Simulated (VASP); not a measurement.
# GeBr2 (P4_2/mnm) in VASP: a series of runs, part 2 of 2

VASP 6.6.1.

### Step 3. Single point, PBEsol+D3(BJ)

This run uses another cell than the first one, of 31.00 Å³/atom.

INCAR

```
PREC     = Accurate       # precision mode
ENCUT    = 520            # plane-wave cutoff, eV
EDIFF    = 1E-6           # SCF threshold, eV
ISMEAR   = -1             # smearing method
SIGMA    = 0.02           # smearing width, eV
LREAL    = False          # projectors in reciprocal space
LASPH    = True           # aspherical terms in the spheres
NELM     = 60             # most SCF steps
ALGO     = Normal         # electronic algorithm
ISIF     = 2              # what is computed and relaxed
LWAVE    = False          # write WAVECAR
LCHARG   = False          # write CHGCAR
GGA      = PS             # functional
IVDW     = 12             # dispersion correction
NBANDS   = 37             # bands
```

KPOINTS

```
regular mesh
0
Gamma
  4 4 6
```

POSCAR

```
GeBr2
1.0
    6.6857388000      0.0000000000      0.0000000000
    0.0000000000      6.6857388000      0.0000000000
    0.0000000000      0.0000000000      4.1611339100
Ge Br
2 4
Direct
    0.0000000000      0.0000000000      0.0000000000
    0.5000000000      0.5000000000      0.5000000000
    0.2976057000      0.2976057000      0.0000000000
    0.7023943000      0.7023943000      0.0000000000
    0.2023943000      0.7976057000      0.5000000000
    0.7976057000      0.2023943000      0.5000000000
```

Potentials or basis: VASP PAW PBE potentials, release 64 (Ge_d, Br).

Run with:

```
> cat potpaw_PBE.64/Ge_d/POTCAR potpaw_PBE.64/Br/POTCAR > POTCAR
> mpirun -np 1 vasp_std > vasp.out
```

OUTCAR:

```text
PREC = Accurate
   ENCUT = 520
   EDIFF = 1E-6
   ISMEAR = -1
   LREAL = False
   LASPH = True
   NELM = 60
   ISIF = 2
   GGA = PS
   IVDW = 12
 IVDW          = 12

 ion  position               nearest neighbor table
   1  0.000  0.000  0.000-   3 2.81   4 2.81   5 2.83   6 2.83   5 2.83   6 2.83
   2  0.500  0.500  0.500-   5 2.81   6 2.81   3 2.83   4 2.83   3 2.83   4 2.83
   3  0.298  0.298  0.000-   1 2.81   2 2.83   2 2.83
   4  0.702  0.702  0.000-   1 2.81   2 2.83   2 2.83
   5  0.202  0.798  0.500-   2 2.81   1 2.83   1 2.83
   6  0.798  0.202  0.500-   2 2.81   1 2.83   1 2.83

  LATTYP: Found a simple tetragonal cell.
 ALAT       =     6.6857388000
 C/A-ratio  =     0.6223895421

  Lattice vectors:

 A1 = (   6.6857388000,   0.0000000000,   0.0000000000)
 A2 = (   0.0000000000,   6.6857388000,   0.0000000000)
 A3 = (   0.0000000000,   0.0000000000,   4.1611339100)

Analysis of symmetry for initial positions (statically):
=====================================================================
 Subroutine PRICEL returns:
 Original cell was already a primitive cell.

 Routine SETGRP: Setting up the symmetry group for a
 simple tetragonal supercell.

 Subroutine GETGRP returns: Found 16 space group operations
 (whereof  8 operations were pure point group operations)
 out of a pool of 16 trial point group operations.

The static configuration has the point symmetry D_2h.
 The point group associated with its full space group is D_4h.

Analysis of symmetry for dynamics (positions and initial velocities):
=====================================================================
 Subroutine PRICEL returns:
 Original cell was already a primitive cell.

 Routine SETGRP: Setting up the symmetry group for a
 simple tetragonal supercell.

[... 129 lines left out ...]
   IALGO  =     38    algorithm
   IMIX   =      4    mixing-type and parameters
     AMIX     =   0.40;   BMIX     =  1.00
     AMIX_MAG =   1.60;   BMIX_MAG =  1.00
  volume/ion in A,a.u.               =      31.00       209.20
  Fermi-wavevector in a.u.,A,eV,Ry     =   1.097238  2.073478 16.380466  1.203930
  Thomas-Fermi vector in A             =   2.233594
   LORBIT       =      0    0 simple, 1 ext, 2 COOP (PROOUT), +10 PAW based schemes
   GGA     = PS    functional components
   LHFCALC =     F    Hartree Fock is set to
   AEXX    =    0.0000 exact exchange contribution
   IVDW    =    12    specifies the selected vdW correction
   LEPSILON=     F    determine dielectric tensor
   LRPA    =     F    only Hartree local field effects (RPA)
 non-spin polarized calculation
  energy-cutoff  :      520.00
  volume of cell :      186.00
 maximum number of plane-waves:      5048
 NGX is ok and might be reduce to    50
   NGX = 25   NGY = 25   NGZ = 15

 number of electron      55.9999997 magnetization

 Free energy of the ion-electron system (eV)
  ---------------------------------------------------
  ext. energy  EPLUGINS =         0.00000000
  ---------------------------------------------------
  free energy    TOTEN  =       -20.35242039 eV

  energy without entropy =      -20.35242039  energy(sigma->0) =      -20.35242039

 E-fermi :   1.4720     XC(G=0):  -8.4849

 val. band max:        0.9944293819   @ k =   0.0000   0.0000   0.1667
 cond. band min:       2.4316869572   @ k =   0.5000   0.0000   0.5000
 fundamental gap:      1.4372575754
 Fermi energy:         1.4719671186

 k-point     1 :       0.0000    0.0000    0.0000
  band No.  band energies     occupation
      1     -23.5602      2.00000
      2     -23.5577      2.00000
      3     -23.5538      2.00000
      4     -23.5538      2.00000
      5     -23.5522      2.00000
      6     -23.5520      2.00000
[... 949 lines left out ...]
     36       7.9730      0.00000
     37       8.2340      0.00000

------------------------ aborting loop because EDIFF is reached ----------------------------------------

 Edisp (eV)   -1.18237

 E8    (eV) :    -0.7479

  FORCE on cell =-STRESS in cart. coord.  units (eV):
  Direction    XX          YY          ZZ          XY          YZ          ZX
  --------------------------------------------------------------------------------------
  -------------------------------------------------------------------------------------
  Total      -2.91947    -2.91947    -3.46127    -0.00000     0.00000     0.00000
  in kB     -25.14804   -25.14804   -29.81508    -0.00000     0.00000     0.00000
  external pressure =      -26.70 kB  Pullay stress =        0.00 kB

 VOLUME and BASIS-vectors are now :
 -----------------------------------------------------------------------------
  energy-cutoff  :      520.00
  volume of cell :      186.00
      direct lattice vectors                 reciprocal lattice vectors
     6.685738800  0.000000000  0.000000000     0.149572101  0.000000000  0.000000000
     0.000000000  6.685738800  0.000000000     0.000000000  0.149572101  0.000000000
     0.000000000  0.000000000  4.161133910     0.000000000  0.000000000  0.240319111

 POSITION                                       TOTAL-FORCE (eV/Angst)
 -----------------------------------------------------------------------------------
      0.00000      0.00000      0.00000         0.000000     -0.000000     -0.000000
      3.34287      3.34287      2.08057         0.000000     -0.000000     -0.000000
      1.98971      1.98971      0.00000         0.067291      0.067291     -0.000000
      4.69602      4.69602      0.00000        -0.067291     -0.067291      0.000000
      1.35316      5.33258      2.08057        -0.067291      0.067291     -0.000000
      5.33258      1.35316      2.08057         0.067291     -0.067291      0.000000
 -----------------------------------------------------------------------------------
    total drift:                                0.000000     -0.000000      0.000000

  FREE ENERGIE OF THE ION-ELECTRON SYSTEM (eV)
  ---------------------------------------------------
  free  energy   TOTEN  =       -21.5347866872 eV

  energy  without entropy=      -21.5347866872  energy(sigma->0) =      -21.53478669
```

stdout:

```text
POSCAR found type information on POSCAR GeBr
 POSCAR found :  2 types and       6 ions
 scaLAPACK will be used
 -----------------------------------------------------------------------------
|                                                                             |
|                                                                             |
|     You enforced a specific xc type in the INCAR file but a different       |
|     I HOPE YOU KNOW WHAT YOU ARE DOING!                                     |
|                                                                             |
 -----------------------------------------------------------------------------

 LDA part: xc-table for (Slater+PW92), standard interpolation
 POSCAR, INCAR and KPOINTS ok, starting setup
 FFT: planning ... GRIDC
 FFT: planning ... GRID_SOFT
 FFT: planning ... GRID
 WAVECAR not read
 entering main loop
```

Wall time 3.1 min (1 thread of Intel Xeon 8259CL, shared host); peak memory 0.36 GiB.

What came out:

```
Free energy                : -21.5348 eV
Pressure                   : -2.7 GPa
Largest force              : 0.095 eV/Å
Band gap on the k mesh     : 1.44 eV (least direct gap 1.88 eV)
Dispersion energy per atom : -0.197 eV
```

Forces in eV/Å, atoms in the order of the input:
```
Ge   0.000  0.000  0.000
Ge   0.000  0.000  0.000
Br   0.067  0.067  0.000
Br  -0.067 -0.067  0.000
Br  -0.067  0.067  0.000
Br   0.067 -0.067  0.000
```

Stress tensor (GPa, compression positive):
```
-2.51  0.00  0.00
 0.00 -2.51  0.00
 0.00  0.00 -2.98
```

Caveat: the PAW data sets were made with another functional, which shifts forces and pressure a little.

### Step 4. Single point, PBEsol+D3(BJ)

This run uses another cell than the first one, of 31.51 Å³/atom.

INCAR

```
PREC = Accurate
ENCUT = 520
EDIFF = 1E-6
ISMEAR = -1
SIGMA = 0.02
LREAL = False
LASPH = True
NELM = 80
ALGO = Normal
ISIF = 2
LWAVE = False
LCHARG = True
GGA = PS
IVDW = 12
LELF = True
LVHAR = True
NBANDS = 37
```

KPOINTS

```
Automatic mesh
0
Gamma
  4 4 6
```

Edit POSCAR of step 3 so:

```diff
@@ -4,3 +4,3 @@
     0.0000000000      6.6857388000      0.0000000000
-    0.0000000000      0.0000000000      4.1611339100
+    0.0000000000      0.0000000000      4.2293492200
 Ge Br
```

Run with:

```
> cat potpaw_PBE.64/Ge_d/POTCAR potpaw_PBE.64/Br/POTCAR > POTCAR
> mpirun -np 1 vasp_std > vasp.out
```

It took 4 min on 1 thread of Intel Xeon 8259CL, shared host; peak memory 0.36 GiB.

Results (log left out):

| Quantity | Value |
| --- | --- |
| Free energy | -21.4710 eV |
| Pressure | -3.1 GPa |
| Largest force | 0.144 eV/Å |
| Band gap on the k mesh | 1.55 eV (least direct gap 1.92 eV) |
| Dispersion energy per atom | -0.194 eV |

Forces in eV/Å, atoms in the order of the input:
```
Ge   0.000  0.000  0.000
Ge   0.000  0.000  0.000
Br   0.102  0.102  0.000
Br  -0.102 -0.102  0.000
Br  -0.102  0.102  0.000
Br   0.102 -0.102  0.000
```

Stress tensor (GPa, compression positive):
```
-2.86  0.00  0.00
 0.00 -2.86  0.00
 0.00  0.00 -3.73
```

Levels at points of the mesh, in eV from the valence-band top:
| k point | band 26 | band 27 | band 28 | band 29 | band 30 | band 31 |
| --- | --- | --- | --- | --- | --- | --- |
| (0.00, 0.00, 0.00) | -1.18 | -0.78 | -0.25 | 1.67 | 1.67 | 2.41 |
| (0.50, 0.00, 0.00) | -1.31 | -1.03 | -1.03 | 2.42 | 2.42 | 3.29 |
| (0.50, 0.50, 0.00) | -1.57 | -1.03 | -1.03 | 2.45 | 2.45 | 3.46 |
| (0.00, 0.00, 0.50) | -1.67 | -0.73 | -0.73 | 3.74 | 3.74 | 3.90 |
| (0.50, 0.00, 0.50) | -1.43 | -0.46 | -0.46 | 1.55 | 1.55 | 4.06 |
| (0.50, 0.50, 0.50) | -1.39 | -1.21 | -1.21 | 3.60 | 3.60 | 3.62 |

Caveat: the cell stands under tension; the PAW data sets were made with another functional, which shifts forces and pressure a little. A k mesh can miss the band edges.

### Step 5. Summary

| cell | gap on the mesh (eV) | pressure (GPa) | largest force (eV/Å) |
| --- | --- | --- | --- |
| a = 6.686, b = 6.686, c = 4.093 Å, 6 atoms | 1.32 | -2.2 | 0.04 |
| a = 6.686, b = 6.686, c = 4.161 Å, 6 atoms | 1.44 | -2.7 | 0.10 |
| a = 6.686, b = 6.686, c = 4.229 Å, 6 atoms | 1.55 | -3.1 | 0.14 |

Alike in all rows: task single point; level PBEsol+D3(BJ); potentials or basis VASP PAW PBE potentials, release 64 (Ge_d, Br); no spin polarisation; k mesh 4 × 4 × 6; cutoff (eV) 520; smearing fermi-dirac 0.02 eV.

Caveats: the PAW data sets were made with another functional, which shifts forces and pressure a little; the cell stands under tension (at least some runs).

Absolute energies hang on the potentials; compare differences alone.
